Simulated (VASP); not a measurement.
# LiMnP2O7 (P2_1) in VASP: electric field gradients with PBEsol+U

Aim: the electric field gradients of LiMnP2O7 with PBEsol+U.

All numbers are computed with VASP 6.6.1; they aren't measurements. Logs are shortened: lines on timing, memory, paths and dates and some standing lists are left out, and cuts for length are marked.

## (1) The cell of the first run

Symmetry: P2_1, No. 4, monoclinic system. The conventional cell has a = 4.727 Å, b = 8.162 Å, c = 7.002 Å, α = 90.00°, β = 109.40°, γ = 90.00°. Mn (site symmetry 1) has 6 O at 1.90 to 2.17 Å within 2.5 Å. Within 2.0 Å of P (site symmetry 1) lie 4 O at 1.51 to 1.61 Å. P (site symmetry 1) has 4 O at 1.51 to 1.62 Å within 2.0 Å. Within 2.0 Å of O (site symmetry 1) lie 1 P at 1.53 Å and 1 Mn at 1.91 Å. O (site symmetry 1) has 1 P at 1.51 Å and 1 Li at 2.01 Å and 1 Mn at 2.15 Å within 2.2 Å. O (site symmetry 1) has 1 P at 1.53 Å and 1 Mn at 1.90 Å within 2.0 Å. O (site symmetry 1) has 1 P at 1.51 Å and 1 Li at 1.95 Å within 2.0 Å. O (site symmetry 1) has 1 P at 1.54 Å and 1 Mn at 1.95 Å and 1 Li at 1.96 Å within 2.0 Å.

## (2) Electric field gradients, PBEsol+U, collinear spin, antiferromagnetic start

Contents of INCAR:

```
SYSTEM = LiMnP2O7
PREC     = Accurate       ! precision mode
ENCUT    = 520            ! plane-wave cutoff, eV
EDIFF    = 1E-8           ! SCF threshold, eV
ISMEAR   = -1             ! smearing method
SIGMA    = 0.02           ! smearing width, eV
LREAL    = Auto         
LASPH    = .True.         ! aspherical terms in the spheres
NELM     = 150            ! most SCF steps
ALGO     = Normal         ! electronic algorithm
ISIF     = 2              ! what is computed and relaxed
LWAVE    = .False.        ! write WAVECAR
LCHARG   = .False.        ! write CHGCAR
ISPIN    = 2              ! spin polarisation
MAGMOM   = -3.3 3.3 0 0 0 0 0 0 0 0 0 0 0 0 0 0 0 0 0 0 0 0 ! initial moments
LORBIT   = 11             ! projections on sites
LMAXMIX  = 4              ! l up to which the mixer works
LDAU     = .True.         ! DFT+U
LDAUTYPE = 2            
LDAUL    = 2 -1 -1 -1     ! shell
LDAUU    = 3.9 0 0 0      ! U, eV
LDAUJ    = 0 0 0 0      
LDAUPRINT= 1            
GGA      = PS             ! functional
LEFG     = .True.       
NBANDS   = 89             ! bands
KPAR     = 4
```

Contents of KPOINTS:

```
Automatic mesh
0
Gamma
  5 3 3
  0 0 0
```

Contents of POSCAR:

```
LiMnP2O7
1.0
    4.7267000000      0.0000000000      0.0000000000
    0.0000000000      8.1616000000      0.0000000000
   -2.3261868716      0.0000000000      6.6040940240
Mn P O Li
2 4 14 2
Direct
    0.7864951497      0.2566405218      0.7723670309
    0.2135048503      0.7566405218      0.2276329691
    0.5969811379      0.9357658180     -0.0125818006
    0.4030188621      0.4357658180      1.0125818006
    0.2046828771      0.0464858201      0.5923758981
    0.7953171229      0.5464858201      0.4076241019
    0.3890325860      0.2027561817      0.6012791530
    0.6109674140      0.7027561817      0.3987208470
    0.1269227797      0.9645161036      0.3884478843
    0.8730772203      0.4645161036      0.6115521157
    0.9238825242      0.0814707072      0.6482938405
    0.0761174758      0.5814707072      0.3517061595
    0.7549346076      0.0993212370      0.0134605112
    0.2450653924      0.5993212370      0.9865394888
    0.3780362486      0.9321308744      0.1075843731
    0.6219637514      0.4321308744      0.8924156269
    0.8074605080      0.7870934744      0.0252917063
    0.1925394920      0.2870934744      0.9747082937
    0.4010505237      0.9124860734      0.7518917041
    0.5989494763      0.4124860734      0.2481082959
    0.1755724435      0.1202331883      0.1792775384
    0.8244275565      0.6202331883      0.8207224616
```

Potentials or basis: VASP PAW PBE potentials, release 64 (Mn_pv, P, O, Li_sv).

On the command line:

```
> cat potpaw_PBE.64/Mn_pv/POTCAR potpaw_PBE.64/P/POTCAR potpaw_PBE.64/O/POTCAR potpaw_PBE.64/Li_sv/POTCAR > POTCAR
> mpirun -np 4 vasp_std > vasp.out
```

OUTCAR:

```text
SYSTEM = LiMnP2O7
   PREC = Accurate
   ENCUT = 520
   EDIFF = 1E-8
   ISMEAR = -1
   LREAL = Auto
   LASPH = .True.
   NELM = 150
   ISIF = 2
   ISPIN = 2
   LORBIT = 11
   GGA = PS

 ion  position               nearest neighbor table
   1  0.786  0.257  0.772-  11 1.90   7 1.91  16 1.95  18 1.99  10 2.15  13 2.17
   2  0.214  0.757  0.228-  12 1.90   8 1.91  15 1.95  17 1.99   9 2.15  14 2.17
   3  0.597  0.936  0.987-  13 1.51  17 1.54  15 1.54  19 1.61   5 2.92
   4  0.403  0.436  0.013-  14 1.51  18 1.54  16 1.54  20 1.61   6 2.92
   5  0.205  0.046  0.592-   9 1.51  11 1.53   7 1.53  19 1.62   3 2.92
   6  0.795  0.546  0.408-  10 1.51  12 1.53   8 1.53  20 1.62   4 2.92
   7  0.389  0.203  0.601-   5 1.53   1 1.91
   8  0.611  0.703  0.399-   6 1.53   2 1.91
   9  0.127  0.965  0.388-   5 1.51  21 2.01   2 2.15
  10  0.873  0.465  0.612-   6 1.51  22 2.01   1 2.15
  11  0.924  0.081  0.648-   5 1.53   1 1.90
  12  0.076  0.581  0.352-   6 1.53   2 1.90
  13  0.755  0.099  0.013-   3 1.51  21 1.95   1 2.17
  14  0.245  0.599  0.987-   4 1.51  22 1.95   2 2.17
  15  0.378  0.932  0.108-   3 1.54   2 1.95  21 1.96
  16  0.622  0.432  0.892-   4 1.54   1 1.95  22 1.96
  17  0.807  0.787  0.025-   3 1.54   2 1.99  22 2.00
  18  0.193  0.287  0.975-   4 1.54   1 1.99  21 2.00
  19  0.401  0.912  0.752-   3 1.61   5 1.62
  20  0.599  0.412  0.248-   4 1.61   6 1.62
  21  0.176  0.120  0.179-  13 1.95  15 1.96  18 2.00   9 2.01
  22  0.824  0.620  0.821-  14 1.95  16 1.96  17 2.00  10 2.01

  LATTYP: Found a simple monoclinic cell.
 ALAT       =     4.7267000000
 B/A-ratio  =     1.7267015042
 C/A-ratio  =     1.4813294688
 COS(beta)  =    -0.3322269804

  Lattice vectors:

 A1 = (   4.7267000000,   0.0000000000,   0.0000000000)
 A2 = (   0.0000000000,   8.1616000000,   0.0000000000)
 A3 = (  -2.3261868716,   0.0000000000,   6.6040940240)

Analysis of symmetry for initial positions (statically):
=====================================================================
 Subroutine PRICEL returns:
 Original cell was already a primitive cell.

 Routine SETGRP: Setting up the symmetry group for a
 simple monoclinic supercell.

 Subroutine GETGRP returns: Found  2 space group operations
 (whereof  1 operations were pure point group operations)
 out of a pool of  4 trial point group operations.

The static configuration has the point symmetry C_1 .
 The point group associated with its full space group is C_2 .

Analysis of symmetry for dynamics (positions and initial velocities):
=====================================================================
 Subroutine PRICEL returns:
 Original cell was already a primitive cell.

 Routine SETGRP: Setting up the symmetry group for a
 simple monoclinic supercell.

 Subroutine GETGRP returns: Found  2 space group operations
 (whereof  1 operations were pure point group operations)
 out of a pool of  4 trial point group operations.

The dynamic configuration has the point symmetry C_1 .
 The point group associated with its full space group is C_2 .

Analysis of structural, dynamic, and magnetic symmetry:
=====================================================================
 Subroutine PRICEL returns:
 Original cell was already a primitive cell.

 Routine SETGRP: Setting up the symmetry group for a
 simple monoclinic supercell.

 Subroutine GETGRP returns: Found  2 space group operations
 (whereof  1 operations were pure point group operations)
 out of a pool of  4 trial point group operations.

The overall configuration has the point symmetry C_1 .
 The point group associated with its full space group is C_2 .

 Subroutine INISYM returns: Found  2 space group operations
 (whereof  1 operations are pure point group operations),
 and found     1 'primitive' translations

----------------------------------------------------------------------------------------
[... 236 lines left out ...]
  ---------------------------------------------------
  ext. energy  EPLUGINS =         0.00000000
  ---------------------------------------------------
  free energy    TOTEN  =      -163.58361984 eV

  energy without entropy =     -163.58361984  energy(sigma->0) =     -163.58361984

 E-fermi :   2.4206     XC(G=0):  -9.8483

 val. band max:        1.8540279971   @ k =   0.2000   0.3333   0.3333
 cond. band min:       3.6428057436   @ k =   0.0000   0.3333   0.0000
 fundamental gap:      1.7887777465
 Fermi energy:         2.4206294176

 spin component 1

 k-point     1 :       0.0000    0.0000    0.0000
  band No.  band energies     occupation
      1     -48.0302      1.00000
      2     -47.9705      1.00000
      3     -47.5426      1.00000
      4     -44.1325      1.00000
      5     -43.9616      1.00000
      6     -42.9411      1.00000
[... 1317 lines left out ...]
     79      10.3089      0.00000
     80      10.5353      0.00000
 Fermi energy:         2.4206294176

 spin component 2

 k-point     1 :       0.0000    0.0000    0.0000
  band No.  band energies     occupation
      1     -48.0302      1.00000
      2     -47.9705      1.00000
      3     -47.5426      1.00000
      4     -44.1325      1.00000
      5     -43.9616      1.00000
      6     -42.9411      1.00000
[... 1317 lines left out ...]
     79      10.3453      0.00000
     80      10.5261      0.00000
 [bands above 80 left out]

------------------------ aborting loop because EDIFF is reached ----------------------------------------

  FORCE on cell =-STRESS in cart. coord.  units (eV):
  Direction    XX          YY          ZZ          XY          YZ          ZX
  --------------------------------------------------------------------------------------
  -------------------------------------------------------------------------------------
  Total        2.0217603      1.8490067      2.2772629      0.0000000      0.0000000     -0.4005415
  in kB       12.7143353     11.6279318     14.3211256      0.0000000      0.0000000     -2.5189032
  external PRESSURE =      12.8877976 kB  Pullay stress =       0.0000000 kB

 VOLUME and BASIS-vectors are now :
 -----------------------------------------------------------------------------
  energy-cutoff  :      520.00
  volume of cell :      254.77
      direct lattice vectors                 reciprocal lattice vectors
     4.726700000  0.000000000  0.000000000     0.211564093  0.000000000  0.074520080
     0.000000000  8.161600000  0.000000000     0.000000000  0.122524995  0.000000000
    -2.326186872  0.000000000  6.604094024     0.000000000  0.000000000  0.151421224

 POSITION                                       TOTAL-FORCE (eV/Angst)
 -----------------------------------------------------------------------------------
      1.92086      2.09460      5.10078         0.008047      0.059747      0.035797
      0.47966      6.17540      1.50331        -0.008047      0.059747     -0.035797
      0.52483      7.63735      6.52100        -0.020388     -0.014636      0.006314
      1.87568      3.55655      0.08309         0.020388     -0.014636     -0.006314
     -0.41050      0.37940      3.91211        -0.024101     -0.041719     -0.060187
      2.81102      4.46020      2.69199         0.024101     -0.041719      0.060187
[... 14 lines left out ...]
      0.41285      0.98130      1.18397         0.006817      0.007021      0.007100
      1.98767      5.06210      5.42013        -0.006817      0.007021     -0.007100
 -----------------------------------------------------------------------------------
    total drift:                                0.000003      0.004573     -0.000011

  FREE ENERGIE OF THE ION-ELECTRON SYSTEM (eV)
  ---------------------------------------------------
  free  energy   TOTEN  =      -163.5836198390 eV

  energy  without entropy=     -163.5836198390  energy(sigma->0) =     -163.58361984

 Electric field gradients (V/A^2)
---------------------------------------------------------------------
 ion       V_xx      V_yy      V_zz      V_xy      V_xz      V_yz
---------------------------------------------------------------------
   1      18.057   -10.355    -7.702   -13.429     9.330    31.753
   2      18.057   -10.355    -7.702    13.429     9.330   -31.753
   3     -18.293   -29.467    47.760    -7.296    14.819     8.438
   4     -18.293   -29.467    47.760     7.296    14.819    -8.438
   5      -9.872    11.936    -2.064   -11.936    18.532   -42.738
   6      -9.872    11.936    -2.064    11.936    18.532    42.738
[... 14 lines left out ...]
  21      -0.377     0.290     0.087    -0.045     0.239     0.890
  22      -0.377     0.290     0.087     0.045     0.239    -0.890
---------------------------------------------------------------------

 Electric field gradients after diagonalization (V/A^2)
 (convention: |V_zz| > |V_xx| > |V_yy|)
----------------------------------------------------------------------
 ion       V_xx      V_yy      V_zz     asymmetry (V_yy - V_xx)/ V_zz
----------------------------------------------------------------------
   1      24.974    19.981   -44.955       0.111
   2      24.974    19.981   -44.955       0.111
   3     -35.596   -15.903    51.498       0.382
   4     -35.596   -15.903    51.498       0.382
   5     -40.002   -15.133    55.134       0.451
   6     -40.002   -15.133    55.134       0.451
[... 14 lines left out ...]
  21      -0.810    -0.286     1.095       0.478
  22      -0.810    -0.286     1.095       0.478
----------------------------------------------------------------------

           NMR quadrupolar parameters

 Cq : quadrupolar parameter    Cq=e*Q*V_zz/h
 eta: asymmetry parameters     (V_yy - V_xx)/ V_zz
 Q  : nuclear electric quadrupole moment in mb (millibarn)
----------------------------------------------------------------------
 ion       Cq(MHz)       eta       Q (mb)
----------------------------------------------------------------------
   1      -0.109       0.111       1.000
   2      -0.109       0.111       1.000
   3       0.125       0.382       1.000
   4       0.125       0.382       1.000
   5       0.133       0.451       1.000
   6       0.133       0.451       1.000
[... 14 lines left out ...]
  21       0.003       0.478       1.000
  22       0.003       0.478       1.000
----------------------------------------------------------------------

 total charge

# of ion       s       p       d       tot
------------------------------------------
    1        0.279   6.325   4.777  11.382
    2        0.279   6.325   4.777  11.382
    3        0.913   1.509   0.000   2.422
    4        0.913   1.509   0.000   2.422
    5        0.912   1.512   0.000   2.423
    6        0.912   1.512   0.000   2.423
[... 14 lines left out ...]
   21        2.017   0.054   0.000   2.071
   22        2.017   0.054   0.000   2.071
--------------------------------------------------
tot         30.101  69.253   9.554 108.908

 magnetization (x)

# of ion       s       p       d       tot
------------------------------------------
    1       -0.023  -0.027  -3.781  -3.831
    2        0.023   0.027   3.781   3.831
    3        0.001   0.000   0.000   0.001
    4       -0.001  -0.000   0.000  -0.001
    5       -0.000  -0.001   0.000  -0.001
    6        0.000   0.001   0.000   0.001
[... 14 lines left out ...]
   21        0.000   0.000   0.000   0.000
   22       -0.000  -0.000   0.000  -0.000
--------------------------------------------------
tot          0.000   0.000   0.000   0.000
```

It took 3.3 min on 4 MPI ranks of Intel Xeon Platinum 8559C (Emerald Rapids), shared host; peak memory 0.73 GiB.

Results:

```yaml
Free_energy: -163.5836 eV
Largest_force: 0.098 eV/Å
Band_gap_on_the_k_mesh: 1.79 eV (least direct gap 1.80 eV)
Net_moment: 0.00 μB per cell
Site_moments: Mn -3.83, +3.83; P +0.00, -0.00 (each value once); O +0.01, -0.01, +0.04, -0.04, +0.02, -0.02, -0.00, +0.00 (each value once); Li +0.00, -0.00 μB
Largest_electric_field_gradient_by_atom: Mn -45.0; P +51.5, +55.1 (each value once); O +94.8, +87.6, +98.9, +82.8, +95.9, +92.4, +123.5 (each value once); Li +1.1 V/Å²
Valence_electrons_inside_the_program's_atomic_spheres: Mn 11.38; P 2.42; O 5.14, 5.17, 5.15, 5.16, 5.20 (each value once); Li 2.07
```

Forces in eV/Å, atoms in the order of the input:
```
Mn   0.008  0.060  0.036
Mn  -0.008  0.060 -0.036
P   -0.020 -0.015  0.006
P    0.020 -0.015 -0.006
P   -0.024 -0.042 -0.060
P    0.024 -0.042  0.060
O   -0.009 -0.005  0.011
O    0.009 -0.005 -0.011
O    0.042 -0.076 -0.028
O   -0.042 -0.076  0.028
O    0.031 -0.026  0.014
O   -0.031 -0.026 -0.014
O    0.041  0.051 -0.073
O   -0.041  0.051  0.073
O    0.010 -0.005 -0.045
O   -0.010 -0.005  0.045
O    0.007  0.011  0.013
O   -0.007  0.011 -0.013
O   -0.014  0.040  0.010
O    0.014  0.040 -0.010
Li   0.007  0.007  0.007
Li  -0.007  0.007 -0.007
```

Electric field gradients, principal values (V/Å²):
| atom | least | middle | greatest (by size) |
| --- | --- | --- | --- |
| 1 Mn | 19.981 | 24.974 | -44.955 |
| 2 Mn | 19.981 | 24.974 | -44.955 |
| 3 P | -15.903 | -35.596 | 51.498 |
| 4 P | -15.903 | -35.596 | 51.498 |
| 5 P | -15.133 | -40.002 | 55.134 |
| 6 P | -15.133 | -40.002 | 55.134 |
| 7 O | -13.512 | -81.268 | 94.780 |
| 8 O | -13.512 | -81.268 | 94.780 |
| 9 O | -30.361 | -57.277 | 87.638 |
| 10 O | -30.361 | -57.277 | 87.638 |
| 11 O | -32.999 | -65.902 | 98.901 |
| 12 O | -32.999 | -65.902 | 98.901 |
| 13 O | -30.202 | -52.608 | 82.811 |
| 14 O | -30.202 | -52.608 | 82.811 |
| 15 O | -24.130 | -71.815 | 95.944 |
| 16 O | -24.130 | -71.815 | 95.944 |
| 17 O | -19.376 | -73.038 | 92.414 |
| 18 O | -19.376 | -73.038 | 92.414 |
| 19 O | -27.492 | -96.042 | 123.534 |
| 20 O | -27.492 | -96.042 | 123.534 |
| 21 Li | -0.286 | -0.810 | 1.095 |
| 22 Li | -0.286 | -0.810 | 1.095 |

Eigenvalues of the final occupation matrices:
| site | spin | trace | eigenvalues |
| --- | --- | --- | --- |
| site 1 d | 1 | 0.51 | 0.04 0.04 0.07 0.13 0.23 |
| site 1 d | 2 | 4.29 | 0.42 0.96 0.96 0.96 0.99 |
| site 2 d | 1 | 4.29 | 0.42 0.96 0.96 0.96 0.99 |
| site 2 d | 2 | 0.51 | 0.04 0.04 0.07 0.13 0.23 |

Caveat: the cutoff is under 1.25 times the usual one of these potentials, so pressure, stress and relaxed cells hold a basis-set (Pulay) error; without QUAD_EFG the Cq values of the log hold for a quadrupole moment of 1 mb, not for the nuclei; the PAW data sets were made with another functional, which shifts forces and pressure a little. A k mesh can miss the band edges.
